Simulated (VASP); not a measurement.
# Zr3Sb (Pm-3m) in VASP: single point with PBEsol

Aim: the single point of Zr3Sb with PBEsol.

All numbers are computed with VASP 6.6.1; they aren't measurements. Logs are shortened: lines on timing, memory, paths and dates and some standing lists are left out, and cuts for length are marked.

### 1 The cell of the first run

Symmetry: Pm-3m, No. 221, cubic system. Conventional cell: a = 4.405 Å, b = 4.405 Å, c = 4.405 Å, α = 90.00°, β = 90.00°, γ = 90.00°. Within 4.1 Å of Sb (site symmetry m-3m) lie 12 Zr at 3.11 Å. Zr (site symmetry 4/mmm) has 4 Sb at 3.11 Å and 8 Zr at 3.11 Å within 4.1 Å.

### 2 Single point, PBEsol (Rh replaced by Zr, lengths x 1.105, strained)

File INCAR:

```
  ALGO = Normal
  EDIFF = 1E-6
  ENCUT = 500
  GGA = PS
  GGA_COMPAT = F
  ISIF = 2
  ISMEAR = 0
  LASPH = T
  LCHARG = F
  LREAL = F
  LWAVE = F
  NBANDS = 28
  NELM = 120
  PREC = Accurate
  SIGMA = 0.1
```

File KPOINTS:

```
k-points
0
Gamma
  4 4 4
```

File POSCAR:

```
Zr3Sb
1.0
    4.4045092915      0.0000000000      0.0000000000
    0.0000000000      4.4045092915      0.0000000000
    0.0000000000      0.0000000000      4.4045092915
Sb Zr
1 3
Direct
    0.0000000000      0.0000000000      0.0000000000
    0.5000000000      0.5000000000      0.0000000000
    0.5000000000      0.0000000000      0.5000000000
    0.0000000000      0.5000000000      0.5000000000
```

Potentials or basis: VASP PAW PBE potentials, release 64 (Sb, Zr_sv).

Started as:

```console
> cat potpaw_PBE.64/Sb/POTCAR potpaw_PBE.64/Zr_sv/POTCAR > POTCAR
> mpirun -np 1 vasp_std > vasp.out
```

OUTCAR:

```text
EDIFF = 1E-6
   ENCUT = 500
   GGA = PS
   ISIF = 2
   ISMEAR = 0
   LASPH = T
   LREAL = F
   NELM = 120
   PREC = Accurate

 ion  position               nearest neighbor table
   1  0.000  0.000  0.000-   2 3.11   3 3.11   4 3.11   3 3.11   4 3.11   2 3.11   4 3.11   4 3.11
                             2 3.11   3 3.11   3 3.11   2 3.11
   2  0.500  0.500  0.000-   1 3.11   3 3.11   4 3.11   3 3.11   4 3.11   1 3.11   3 3.11   3 3.11
                             1 3.11   4 3.11   4 3.11   1 3.11
   3  0.500  0.000  0.500-   1 3.11   2 3.11   4 3.11   1 3.11   2 3.11   2 3.11   4 3.11   2 3.11
                             1 3.11   4 3.11   1 3.11   4 3.11
   4  0.000  0.500  0.500-   1 3.11   2 3.11   3 3.11   1 3.11   2 3.11   1 3.11   3 3.11   1 3.11
                             2 3.11   3 3.11   2 3.11   3 3.11

  LATTYP: Found a simple cubic cell.
 ALAT       =     4.4045092915

  Lattice vectors:

 A1 = (   4.4045092915,   0.0000000000,   0.0000000000)
 A2 = (   0.0000000000,   4.4045092915,   0.0000000000)
 A3 = (   0.0000000000,   0.0000000000,   4.4045092915)

Analysis of symmetry for initial positions (statically):
=====================================================================
 Subroutine PRICEL returns:
 Original cell was already a primitive cell.

 Routine SETGRP: Setting up the symmetry group for a
 simple cubic supercell.

 Subroutine GETGRP returns: Found 48 space group operations
 (whereof 48 operations were pure point group operations)
 out of a pool of 48 trial point group operations.

The static configuration has the point symmetry O_h .

Analysis of symmetry for dynamics (positions and initial velocities):
=====================================================================
 Subroutine PRICEL returns:
 Original cell was already a primitive cell.

 Routine SETGRP: Setting up the symmetry group for a
 simple cubic supercell.

 Subroutine GETGRP returns: Found 48 space group operations
 (whereof 48 operations were pure point group operations)
 out of a pool of 48 trial point group operations.

The dynamic configuration has the point symmetry O_h .

 Subroutine INISYM returns: Found 48 space group operations
 (whereof 48 operations are pure point group operations),
 and found     1 'primitive' translations

----------------------------------------------------------------------------------------

                                     Primitive cell

  volume of cell :      85.4462

  direct lattice vectors                    reciprocal lattice vectors
     4.404509292  0.000000000  0.000000000     0.227040048  0.000000000  0.000000000
     0.000000000  4.404509292  0.000000000     0.000000000  0.227040048  0.000000000
     0.000000000  0.000000000  4.404509292     0.000000000  0.000000000  0.227040048

  length of vectors
     4.404509292  4.404509292  4.404509292     0.227040048  0.227040048  0.227040048

  position of ions in fractional coordinates (direct lattice)
     0.000000000  0.000000000  0.000000000
     0.500000000  0.500000000  0.000000000
     0.500000000  0.000000000  0.500000000
     0.000000000  0.500000000  0.500000000

  ion indices of the primitive-cell ions
   primitive index   ion index
                 1           1
                 2           2
                 3           3
                 4           4

----------------------------------------------------------------------------------------

 KPOINTS: k-points

Automatic generation of k-mesh.
 Grid dimensions read from file:
 generate k-points for:    4    4    4

 Generating k-lattice:

  Cartesian coordinates                     Fractional coordinates (reciprocal lattice)
     0.056760012  0.000000000  0.000000000     0.250000000  0.000000000  0.000000000
     0.000000000  0.056760012  0.000000000     0.000000000  0.250000000  0.000000000
     0.000000000  0.000000000  0.056760012     0.000000000  0.000000000  0.250000000

  Length of vectors
     0.056760012  0.056760012  0.056760012

  Shift w.r.t. Gamma in fractional coordinates (k-lattice)
     0.000000000  0.000000000  0.000000000

 Subroutine IBZKPT returns following result:
 ===========================================

 Found     10 irreducible k-points:

 Following reciprocal coordinates:
            Coordinates               Weight
  0.000000  0.000000  0.000000      1.000000
  0.250000  0.000000  0.000000      6.000000
  0.500000  0.000000  0.000000      3.000000
  0.250000  0.250000  0.000000     12.000000
  0.500000  0.250000  0.000000     12.000000
  0.500000  0.500000  0.000000      3.000000
  0.250000  0.250000  0.250000      8.000000
  0.500000  0.250000  0.250000     12.000000
  0.500000  0.500000  0.250000      6.000000
  0.500000  0.500000  0.500000      1.000000
   k-points           NKPTS =     10   k-points in BZ     NKDIM =     10   number of bands    NBANDS=     28
   number of dos      NEDOS =    301   number of ions     NIONS =      4
   total plane-waves  NPLWV =  32768
   dimension x,y,z NGX =    32 NGY =   32 NGZ =   32
   dimension x,y,z NGXF=    64 NGYF=   64 NGZF=   64
   ions per type =               1   3
   NGX,Y,Z   is equivalent  to a cutoff of  12.08, 12.08, 12.08 a.u.
   NGXF,Y,Z  is equivalent  to a cutoff of  24.16, 24.16, 24.16 a.u.
 SYSTEM =  unknown system
   PREC   = accura    normal or accurate (medium, high low for compatibility)
   ISTART =      0    job   : 0-new  1-cont  2-samecut
   ICHARG =      2    charge: 1-file 2-atom 10-const
   ISPIN  =      1    spin polarized calculation?
   LNONCOLLINEAR =      F non collinear calculations
   LSORBIT =      F    spin-orbit coupling
   LASPH  =      T    aspherical Exc in radial PAW
   ENCUT  =  500.0 eV  36.75 Ry    6.06 a.u.   8.03  8.03  8.03*2*pi/ulx,y,z
   NELM   =    120;   NELMIN=  2; NELMDL= -5     # of ELM steps
   EDIFF  = 0.1E-05   stopping-criterion for ELM
   LREAL  =      F    real-space projection
   EDIFFG = 0.1E-04   stopping-criterion for IOM
   NSW    =      0    number of steps for IOM
   IBRION =     -1    ionic relax: 0-MD 1-quasi-New 2-CG
   NFREE  =      0    steps in history (QN), initial steepest desc. (CG)
   ISIF   =      2    stress and relaxation
   ISYM   =      2    0-nonsym 1-usesym 2-fastsym
   POTIM  = 0.5000    time-step for ionic-motion
   TEBEG  =    0.0;   TEEND  =   0.0 temperature during run
   PSTRESS=    0.0 pullay stress
   NELECT =      41.0000    total number of electrons
   NUPDOWN=      -1.0000    fix difference up-down
   EMIN   =  10.00;   EMAX   =-10.00  energy-range for DOS
   EFERMI =   0.00;   METHOD = LEGACY
   ISMEAR =     0;   SIGMA  =   0.10  broadening in eV -4-tet -1-fermi 0-gaus
   EFERMI_NEDOS =   21; number of points for ismear=-14 and -15
   IALGO  =     38    algorithm
   IMIX   =      4    mixing-type and parameters
     AMIX     =   0.40;   BMIX     =  1.00
     AMIX_MAG =   1.60;   BMIX_MAG =  1.00
  volume/ion in A,a.u.               =      21.36       144.15
  Fermi-wavevector in a.u.,A,eV,Ry     =   1.281657  2.421981 22.349548  1.642645
  Thomas-Fermi vector in A             =   2.414014
   LORBIT       =      0    0 simple, 1 ext, 2 COOP (PROOUT), +10 PAW based schemes
   GGA     = PS    functional components
   LHFCALC =     F    Hartree Fock is set to
   AEXX    =    0.0000 exact exchange contribution
   IVDW    =     0    specifies the selected vdW correction
   LEPSILON=     F    determine dielectric tensor
   LRPA    =     F    only Hartree local field effects (RPA)
 non-spin polarized calculation
 Gauss-broadening in eV      SIGMA  =   0.10
  energy-cutoff  :      500.00
  volume of cell :       85.45
 maximum number of plane-waves:      2178
   NGX = 17   NGY = 17   NGZ = 17

 number of electron      40.9999999 magnetization

 Free energy of the ion-electron system (eV)
  ---------------------------------------------------
  ext. energy  EPLUGINS =         0.00000000
  ---------------------------------------------------
  free energy    TOTEN  =       -33.78483869 eV

  energy without entropy =      -33.75984216  energy(sigma->0) =      -33.77234043

 E-fermi :  10.2966     XC(G=0): -11.5339

 val. band max:       10.2157886245   @ k =   0.2500   0.2500   0.0000
 cond. band min:      10.3270130691   @ k =   0.2500   0.2500   0.2500
 fundamental gap:      0.1112244447
 Fermi energy:        10.2966173427

 k-point     1 :       0.0000    0.0000    0.0000
  band No.  band energies     occupation
      1     -38.2770      2.00000
      2     -38.0759      2.00000
      3     -38.0759      2.00000
      4     -16.7131      2.00000
      5     -16.7131      2.00000
      6     -16.7131      2.00000
[... 20 lines left out ...]
     27      14.5659      0.00000
     28      14.5659      0.00000

 k-point     2 :       0.2500    0.0000    0.0000
  band No.  band energies     occupation
      1     -38.2514      2.00000
      2     -38.1016      2.00000
      3     -38.0756      2.00000
      4     -16.6444      2.00000
      5     -16.6444      2.00000
      6     -16.6183      2.00000
[... 20 lines left out ...]
     27      13.5396      0.00000
     28      14.1985      0.00000

 k-point     3 :       0.5000    0.0000    0.0000
  band No.  band energies     occupation
      1     -38.2100      2.00000
      2     -38.1432      2.00000
      3     -38.0753      2.00000
      4     -16.5438      2.00000
      5     -16.5438      2.00000
      6     -16.4541      2.00000
[... 20 lines left out ...]
     27      12.2779      0.00000
     28      12.6229      0.00000

 k-point     4 :       0.2500    0.2500    0.0000
  band No.  band energies     occupation
      1     -38.2287      2.00000
      2     -38.1092      2.00000
      3     -38.0902      2.00000
      4     -16.6913      2.00000
      5     -16.5742      2.00000
      6     -16.4816      2.00000
[... 144 lines left out ...]
     27      12.9935      0.00000
     28      13.2183      0.00000

 k-point     9 :       0.5000    0.5000    0.2500
  band No.  band energies     occupation
      1     -38.1418      2.00000
      2     -38.1418      2.00000
      3     -38.1417      2.00000
      4     -16.7465      2.00000
      5     -16.7346      2.00000
      6     -16.6167      2.00000
[... 20 lines left out ...]
     27      12.6434      0.00000
     28      13.2677      0.00000

 k-point    10 :       0.5000    0.5000    0.5000
  band No.  band energies     occupation
      1     -38.1412      2.00000
      2     -38.1412      2.00000
      3     -38.1412      2.00000
      4     -16.8803      2.00000
      5     -16.7297      2.00000
      6     -16.7297      2.00000
[... 20 lines left out ...]
     27      12.7362      0.00000
     28      13.0685      0.00000

------------------------ aborting loop because EDIFF is reached ----------------------------------------

  FORCE on cell =-STRESS in cart. coord.  units (eV):
  Direction    XX          YY          ZZ          XY          YZ          ZX
  --------------------------------------------------------------------------------------
  -------------------------------------------------------------------------------------
  Total       -0.3309113     -0.3309113     -0.3309113      0.0000000     -0.0000000      0.0000000
  in kB       -6.2048259     -6.2048259     -6.2048259      0.0000000     -0.0000000      0.0000000
  external PRESSURE =      -6.2048259 kB  Pullay stress =       0.0000000 kB

 VOLUME and BASIS-vectors are now :
 -----------------------------------------------------------------------------
  energy-cutoff  :      500.00
  volume of cell :       85.45
      direct lattice vectors                 reciprocal lattice vectors
     4.404509292  0.000000000  0.000000000     0.227040048  0.000000000  0.000000000
     0.000000000  4.404509292  0.000000000     0.000000000  0.227040048  0.000000000
     0.000000000  0.000000000  4.404509292     0.000000000  0.000000000  0.227040048

 POSITION                                       TOTAL-FORCE (eV/Angst)
 -----------------------------------------------------------------------------------
      0.00000      0.00000      0.00000         0.000000      0.000000      0.000000
      2.20225      2.20225      0.00000         0.000000      0.000000      0.000000
      2.20225      0.00000      2.20225         0.000000      0.000000      0.000000
      0.00000      2.20225      2.20225         0.000000      0.000000      0.000000
 -----------------------------------------------------------------------------------
    total drift:                                0.000000     -0.000000     -0.000000

  FREE ENERGIE OF THE ION-ELECTRON SYSTEM (eV)
  ---------------------------------------------------
  free  energy   TOTEN  =       -33.7848386878 eV

  energy  without entropy=      -33.7598421626  energy(sigma->0) =      -33.77234043
```

Run time: 15 s. Hardware: 1 thread of Intel Xeon (Emerald Rapids), shared host; peak memory 0.18 GiB.

What came out:

```
Free energy            : -33.7848 eV
Pressure               : -0.6 GPa
Band gap on the k mesh : zero (an odd number of electrons rules out a gap without spin polarisation)
```

Caveat: the cell differs from its parent crystal (Rh replaced by Zr, lengths x 1.105, strained); the PAW data sets were made with another functional, which shifts forces and pressure a little; spin-orbit coupling is left out, which moves the levels of the heavy elements.

The gap in the log of VASP goes by the Fermi energy; the results here count the filled bands.